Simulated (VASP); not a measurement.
# BeCo (Pm-3m) in VASP: single point with PBEsol

Aim: the single point of BeCo with PBEsol.

Program: VASP 6.6.1. These are calculated values, not measurements. Logs are shortened: lines on timing, memory, paths and dates and some standing lists are left out, and cuts for length are marked.

## (1) The cell of the first run

The structure is cubic, space group Pm-3m (No. 221). The conventional cell has a = 2.606 Å, b = 2.606 Å, c = 2.606 Å, α = 90.00°, β = 90.00°, γ = 90.00°. Be (site symmetry m-3m) has 8 Co at 2.26 Å and 6 Be at 2.61 Å within 3.0 Å. Within 3.0 Å of Co (site symmetry m-3m) lie 8 Be at 2.26 Å and 6 Co at 2.61 Å.

## (2) Single point, PBEsol, collinear spin, ferromagnetic start

INCAR reads:

```
SYSTEM = BeCo
PREC = Accurate ; ENCUT = 520
EDIFF = 1E-6 ; ISMEAR = 0
SIGMA = 0.15 ; LREAL = .False.
LASPH = .True. ; NELM = 150
ALGO = Normal ; ISIF = 2
LWAVE = .False. ; LCHARG = .False.
ISPIN = 2 ; MAGMOM = 0 0.49
LORBIT = 11 ; LMAXMIX = 4
GGA = PS ; NBANDS = 16
```

KPOINTS reads:

```
Automatic mesh
0
Gamma
  18 18 18
  0 0 0
```

POSCAR reads:

```
BeCo
1.0
    2.6060000000      0.0000000000      0.0000000000
    0.0000000000      2.6060000000      0.0000000000
    0.0000000000      0.0000000000      2.6060000000
Be Co
1 1
Direct
    0.0000000000      0.0000000000      0.0000000000
    0.5000000000      0.5000000000      0.5000000000
```

Potentials or basis: VASP PAW PBE potentials, release 64 (Be, Co).

Launch:

```console
$ cat potpaw_PBE.64/Be/POTCAR potpaw_PBE.64/Co/POTCAR > POTCAR
$ mpirun -np 1 vasp_std > vasp.out
```

OUTCAR:

```text
SYSTEM = BeCo
   PREC = Accurate
   ENCUT = 520
   EDIFF = 1E-6
   ISMEAR = 0
   LREAL = .False.
   LASPH = .True.
   NELM = 150
   ISIF = 2
   ISPIN = 2
   LORBIT = 11
   GGA = PS

 ion  position               nearest neighbor table
   1  0.000  0.000  0.000-   2 2.26   2 2.26   2 2.26   2 2.26   2 2.26   2 2.26   2 2.26   2 2.26

   2  0.500  0.500  0.500-   1 2.26   1 2.26   1 2.26   1 2.26   1 2.26   1 2.26   1 2.26   1 2.26

  LATTYP: Found a simple cubic cell.
 ALAT       =     2.6060000000

  Lattice vectors:

 A1 = (   2.6060000000,   0.0000000000,   0.0000000000)
 A2 = (   0.0000000000,   2.6060000000,   0.0000000000)
 A3 = (   0.0000000000,   0.0000000000,   2.6060000000)

Analysis of symmetry for initial positions (statically):
=====================================================================
 Subroutine PRICEL returns:
 Original cell was already a primitive cell.

 Routine SETGRP: Setting up the symmetry group for a
 simple cubic supercell.

 Subroutine GETGRP returns: Found 48 space group operations
 (whereof 48 operations were pure point group operations)
 out of a pool of 48 trial point group operations.

The static configuration has the point symmetry O_h .

Analysis of symmetry for dynamics (positions and initial velocities):
=====================================================================
 Subroutine PRICEL returns:
 Original cell was already a primitive cell.

 Routine SETGRP: Setting up the symmetry group for a
 simple cubic supercell.

 Subroutine GETGRP returns: Found 48 space group operations
 (whereof 48 operations were pure point group operations)
 out of a pool of 48 trial point group operations.

The dynamic configuration has the point symmetry O_h .

Analysis of structural, dynamic, and magnetic symmetry:
=====================================================================
 Subroutine PRICEL returns:
 Original cell was already a primitive cell.

 Routine SETGRP: Setting up the symmetry group for a
 simple cubic supercell.

 Subroutine GETGRP returns: Found 48 space group operations
 (whereof 48 operations were pure point group operations)
 out of a pool of 48 trial point group operations.

The overall configuration has the point symmetry O_h .

 Subroutine INISYM returns: Found 48 space group operations
 (whereof 48 operations are pure point group operations),
 and found     1 'primitive' translations

----------------------------------------------------------------------------------------

                                     Primitive cell

  volume of cell :      17.6980

  direct lattice vectors                    reciprocal lattice vectors
     2.606000000  0.000000000  0.000000000     0.383729854  0.000000000  0.000000000
     0.000000000  2.606000000  0.000000000     0.000000000  0.383729854  0.000000000
     0.000000000  0.000000000  2.606000000     0.000000000  0.000000000  0.383729854

  length of vectors
     2.606000000  2.606000000  2.606000000     0.383729854  0.383729854  0.383729854

  position of ions in fractional coordinates (direct lattice)
     0.000000000  0.000000000  0.000000000
     0.500000000  0.500000000  0.500000000

  ion indices of the primitive-cell ions
   primitive index   ion index
                 1           1
                 2           2

----------------------------------------------------------------------------------------

 KPOINTS: Automatic mesh

Automatic generation of k-mesh.
 Grid dimensions read from file:
 generate k-points for:   18   18   18

 Generating k-lattice:

  Cartesian coordinates                     Fractional coordinates (reciprocal lattice)
     0.021318325  0.000000000  0.000000000     0.055555556  0.000000000  0.000000000
     0.000000000  0.021318325  0.000000000     0.000000000  0.055555556  0.000000000
     0.000000000  0.000000000  0.021318325     0.000000000  0.000000000  0.055555556

  Length of vectors
     0.021318325  0.021318325  0.021318325

  Shift w.r.t. Gamma in fractional coordinates (k-lattice)
     0.000000000  0.000000000  0.000000000

 Subroutine IBZKPT returns following result:
 ===========================================

 Found    220 irreducible k-points:

 Following reciprocal coordinates:
            Coordinates               Weight
  0.000000  0.000000  0.000000      1.000000
  0.055556  0.000000  0.000000      6.000000
  0.111111  0.000000  0.000000      6.000000
  0.166667  0.000000  0.000000      6.000000
  0.222222  0.000000  0.000000      6.000000
  0.277778  0.000000  0.000000      6.000000
[... 16 lines left out ...]
  0.277778  0.111111  0.000000     24.000000
  0.333333  0.111111  0.000000     24.000000
 [... further k-points ...]
   k-points           NKPTS =    220   k-points in BZ     NKDIM =    220   number of bands    NBANDS=     16
   number of dos      NEDOS =    301   number of ions     NIONS =      2
   total plane-waves  NPLWV =   8000
   dimension x,y,z NGX =    20 NGY =   20 NGZ =   20
   dimension x,y,z NGXF=    40 NGYF=   40 NGZF=   40
   ions per type =               1   1
   NGX,Y,Z   is equivalent  to a cutoff of  12.76, 12.76, 12.76 a.u.
   NGXF,Y,Z  is equivalent  to a cutoff of  25.52, 25.52, 25.52 a.u.
 SYSTEM =  BeCo
   PREC   = accura    normal or accurate (medium, high low for compatibility)
   ISTART =      0    job   : 0-new  1-cont  2-samecut
   ICHARG =      2    charge: 1-file 2-atom 10-const
   ISPIN  =      2    spin polarized calculation?
   LNONCOLLINEAR =      F non collinear calculations
   LSORBIT =      F    spin-orbit coupling
   LASPH  =      T    aspherical Exc in radial PAW
   ENCUT  =  520.0 eV  38.22 Ry    6.18 a.u.   4.85  4.85  4.85*2*pi/ulx,y,z
   NELM   =    150;   NELMIN=  2; NELMDL= -5     # of ELM steps
   EDIFF  = 0.1E-05   stopping-criterion for ELM
   LREAL  =      F    real-space projection
   EDIFFG = 0.1E-04   stopping-criterion for IOM
   NSW    =      0    number of steps for IOM
   IBRION =     -1    ionic relax: 0-MD 1-quasi-New 2-CG
   NFREE  =      0    steps in history (QN), initial steepest desc. (CG)
   ISIF   =      2    stress and relaxation
   ISYM   =      2    0-nonsym 1-usesym 2-fastsym
   POTIM  = 0.5000    time-step for ionic-motion
   TEBEG  =    0.0;   TEEND  =   0.0 temperature during run
   PSTRESS=    0.0 pullay stress
   NELECT =      11.0000    total number of electrons
   NUPDOWN=      -1.0000    fix difference up-down
   EMIN   =  10.00;   EMAX   =-10.00  energy-range for DOS
   EFERMI =   0.00;   METHOD = LEGACY
   ISMEAR =     0;   SIGMA  =   0.15  broadening in eV -4-tet -1-fermi 0-gaus
   EFERMI_NEDOS =   21; number of points for ismear=-14 and -15
   IALGO  =     38    algorithm
   IMIX   =      4    mixing-type and parameters
     AMIX     =   0.40;   BMIX     =  1.00
     AMIX_MAG =   1.60;   BMIX_MAG =  1.00
  volume/ion in A,a.u.               =       8.85        59.72
  Fermi-wavevector in a.u.,A,eV,Ry     =   1.397112  2.640159 26.557522  1.951923
  Thomas-Fermi vector in A             =   2.520400
   LORBIT       =     11    0 simple, 1 ext, 2 COOP (PROOUT), +10 PAW based schemes
   GGA     = PS    functional components
   LHFCALC =     F    Hartree Fock is set to
   AEXX    =    0.0000 exact exchange contribution
   IVDW    =     0    specifies the selected vdW correction
   LEPSILON=     F    determine dielectric tensor
   LRPA    =     F    only Hartree local field effects (RPA)
 spin polarized calculation
 Gauss-broadening in eV      SIGMA  =   0.15
  energy-cutoff  :      520.00
  volume of cell :       17.70
 maximum number of plane-waves:       488
 NGX is ok and might be reduce to    20
   NGX =  9   NGY =  9   NGZ =  9

 number of electron      10.9999998 magnetization       0.3783031

 Free energy of the ion-electron system (eV)
  ---------------------------------------------------
  ext. energy  EPLUGINS =         0.00000000
  ---------------------------------------------------
  free energy    TOTEN  =       -12.37435436 eV

  energy without entropy =      -12.35305124  energy(sigma->0) =      -12.36370280

 E-fermi :   8.6439     XC(G=0): -12.6022

 val. band max:        8.6389322692   @ k =   0.2222   0.1667   0.0000
 cond. band min:       8.6443158422   @ k =   0.1111   0.0556   0.0556
 fundamental gap:      0.0053835730
 Fermi energy:         8.6438951664

 spin component 1

 k-point     1 :       0.0000    0.0000    0.0000
  band No.  band energies     occupation
      1      -0.8574      1.00000
      2       5.8619      1.00000
      3       5.8619      1.00000
      4       8.3900      0.99167
      5       8.3900      0.99167
      6       8.3900      0.99167
[... 8 lines left out ...]
     15      37.8036      0.00000
     16      39.7062      0.00000
[... 419 lines left out ...]
 k-point    24 :       0.3333    0.1111    0.0000
  band No.  band energies     occupation
      1       1.4583      1.00000
      2       5.6095      1.00000
      3       6.2779      1.00000
      4       7.3806      1.00000
      5       7.5150      1.00000
      6       8.3502      0.99719
[... 8 lines left out ...]
     15      34.7185      0.00000
     16      37.6679      0.00000

 [... further k-points ...]

 spin component 2

 k-point     1 :       0.0000    0.0000    0.0000
  band No.  band energies     occupation
      1      -0.8512      1.00000
      2       6.1365      1.00000
      3       6.1365      1.00000
      4       8.8493      0.02640
      5       8.8493      0.02640
      6       8.8493      0.02640
[... 8 lines left out ...]
     15      37.8680      0.00000
     16      39.7102      0.00000
[... 419 lines left out ...]
 k-point    24 :       0.3333    0.1111    0.0000
  band No.  band energies     occupation
      1       1.4715      1.00000
      2       5.7552      1.00000
      3       6.5654      1.00000
      4       7.7634      1.00000
      5       7.9239      1.00000
      6       8.8073      0.06167
[... 8 lines left out ...]
     15      34.7699      0.00000
     16      37.6787      0.00000

 [... further k-points ...]
[... 5 lines left out ...]
  --------------------------------------------------------------------------------------
  -------------------------------------------------------------------------------------
  Total       -0.9886343     -0.9886343     -0.9886343     -0.0000000     -0.0000000      0.0000000
  in kB      -89.5000015    -89.5000015    -89.5000015     -0.0000000     -0.0000000      0.0000000
  external PRESSURE =     -89.5000015 kB  Pullay stress =       0.0000000 kB

 VOLUME and BASIS-vectors are now :
 -----------------------------------------------------------------------------
  energy-cutoff  :      520.00
  volume of cell :       17.70
      direct lattice vectors                 reciprocal lattice vectors
     2.606000000  0.000000000  0.000000000     0.383729854  0.000000000  0.000000000
     0.000000000  2.606000000  0.000000000     0.000000000  0.383729854  0.000000000
     0.000000000  0.000000000  2.606000000     0.000000000  0.000000000  0.383729854

 POSITION                                       TOTAL-FORCE (eV/Angst)
 -----------------------------------------------------------------------------------
      0.00000      0.00000      0.00000         0.000000      0.000000      0.000000
      1.30300      1.30300      1.30300         0.000000      0.000000      0.000000
 -----------------------------------------------------------------------------------
    total drift:                               -0.000000      0.000000     -0.000000

  FREE ENERGIE OF THE ION-ELECTRON SYSTEM (eV)
  ---------------------------------------------------
  free  energy   TOTEN  =       -12.3743543568 eV

  energy  without entropy=      -12.3530512366  energy(sigma->0) =      -12.36370280

 total charge

# of ion       s       p       d       tot
------------------------------------------
    1        0.452   0.715   0.000   1.167
    2        0.476   0.561   7.417   8.455
--------------------------------------------------
tot          0.928   1.276   7.417   9.622

 magnetization (x)

# of ion       s       p       d       tot
------------------------------------------
    1       -0.005  -0.017   0.000  -0.022
    2        0.000   0.001   0.402   0.403
--------------------------------------------------
tot         -0.005  -0.016   0.402   0.381
```

Wall time 88 s (1 thread of Intel Xeon Platinum 8375C at 2.90GHz (Ice Lake), shared host); peak memory 0.21 GiB.

What came out:

```
Free energy                                           : -12.3744 eV
Pressure                                              : -9.0 GPa
Net moment                                            : 0.38 μB per cell
Site moments                                          : Be -0.02; Co +0.40 μB
Valence electrons inside the program's atomic spheres : Be 1.17; Co 8.46
```

Caveat: the PAW data sets were made with another functional, which shifts forces and pressure a little.
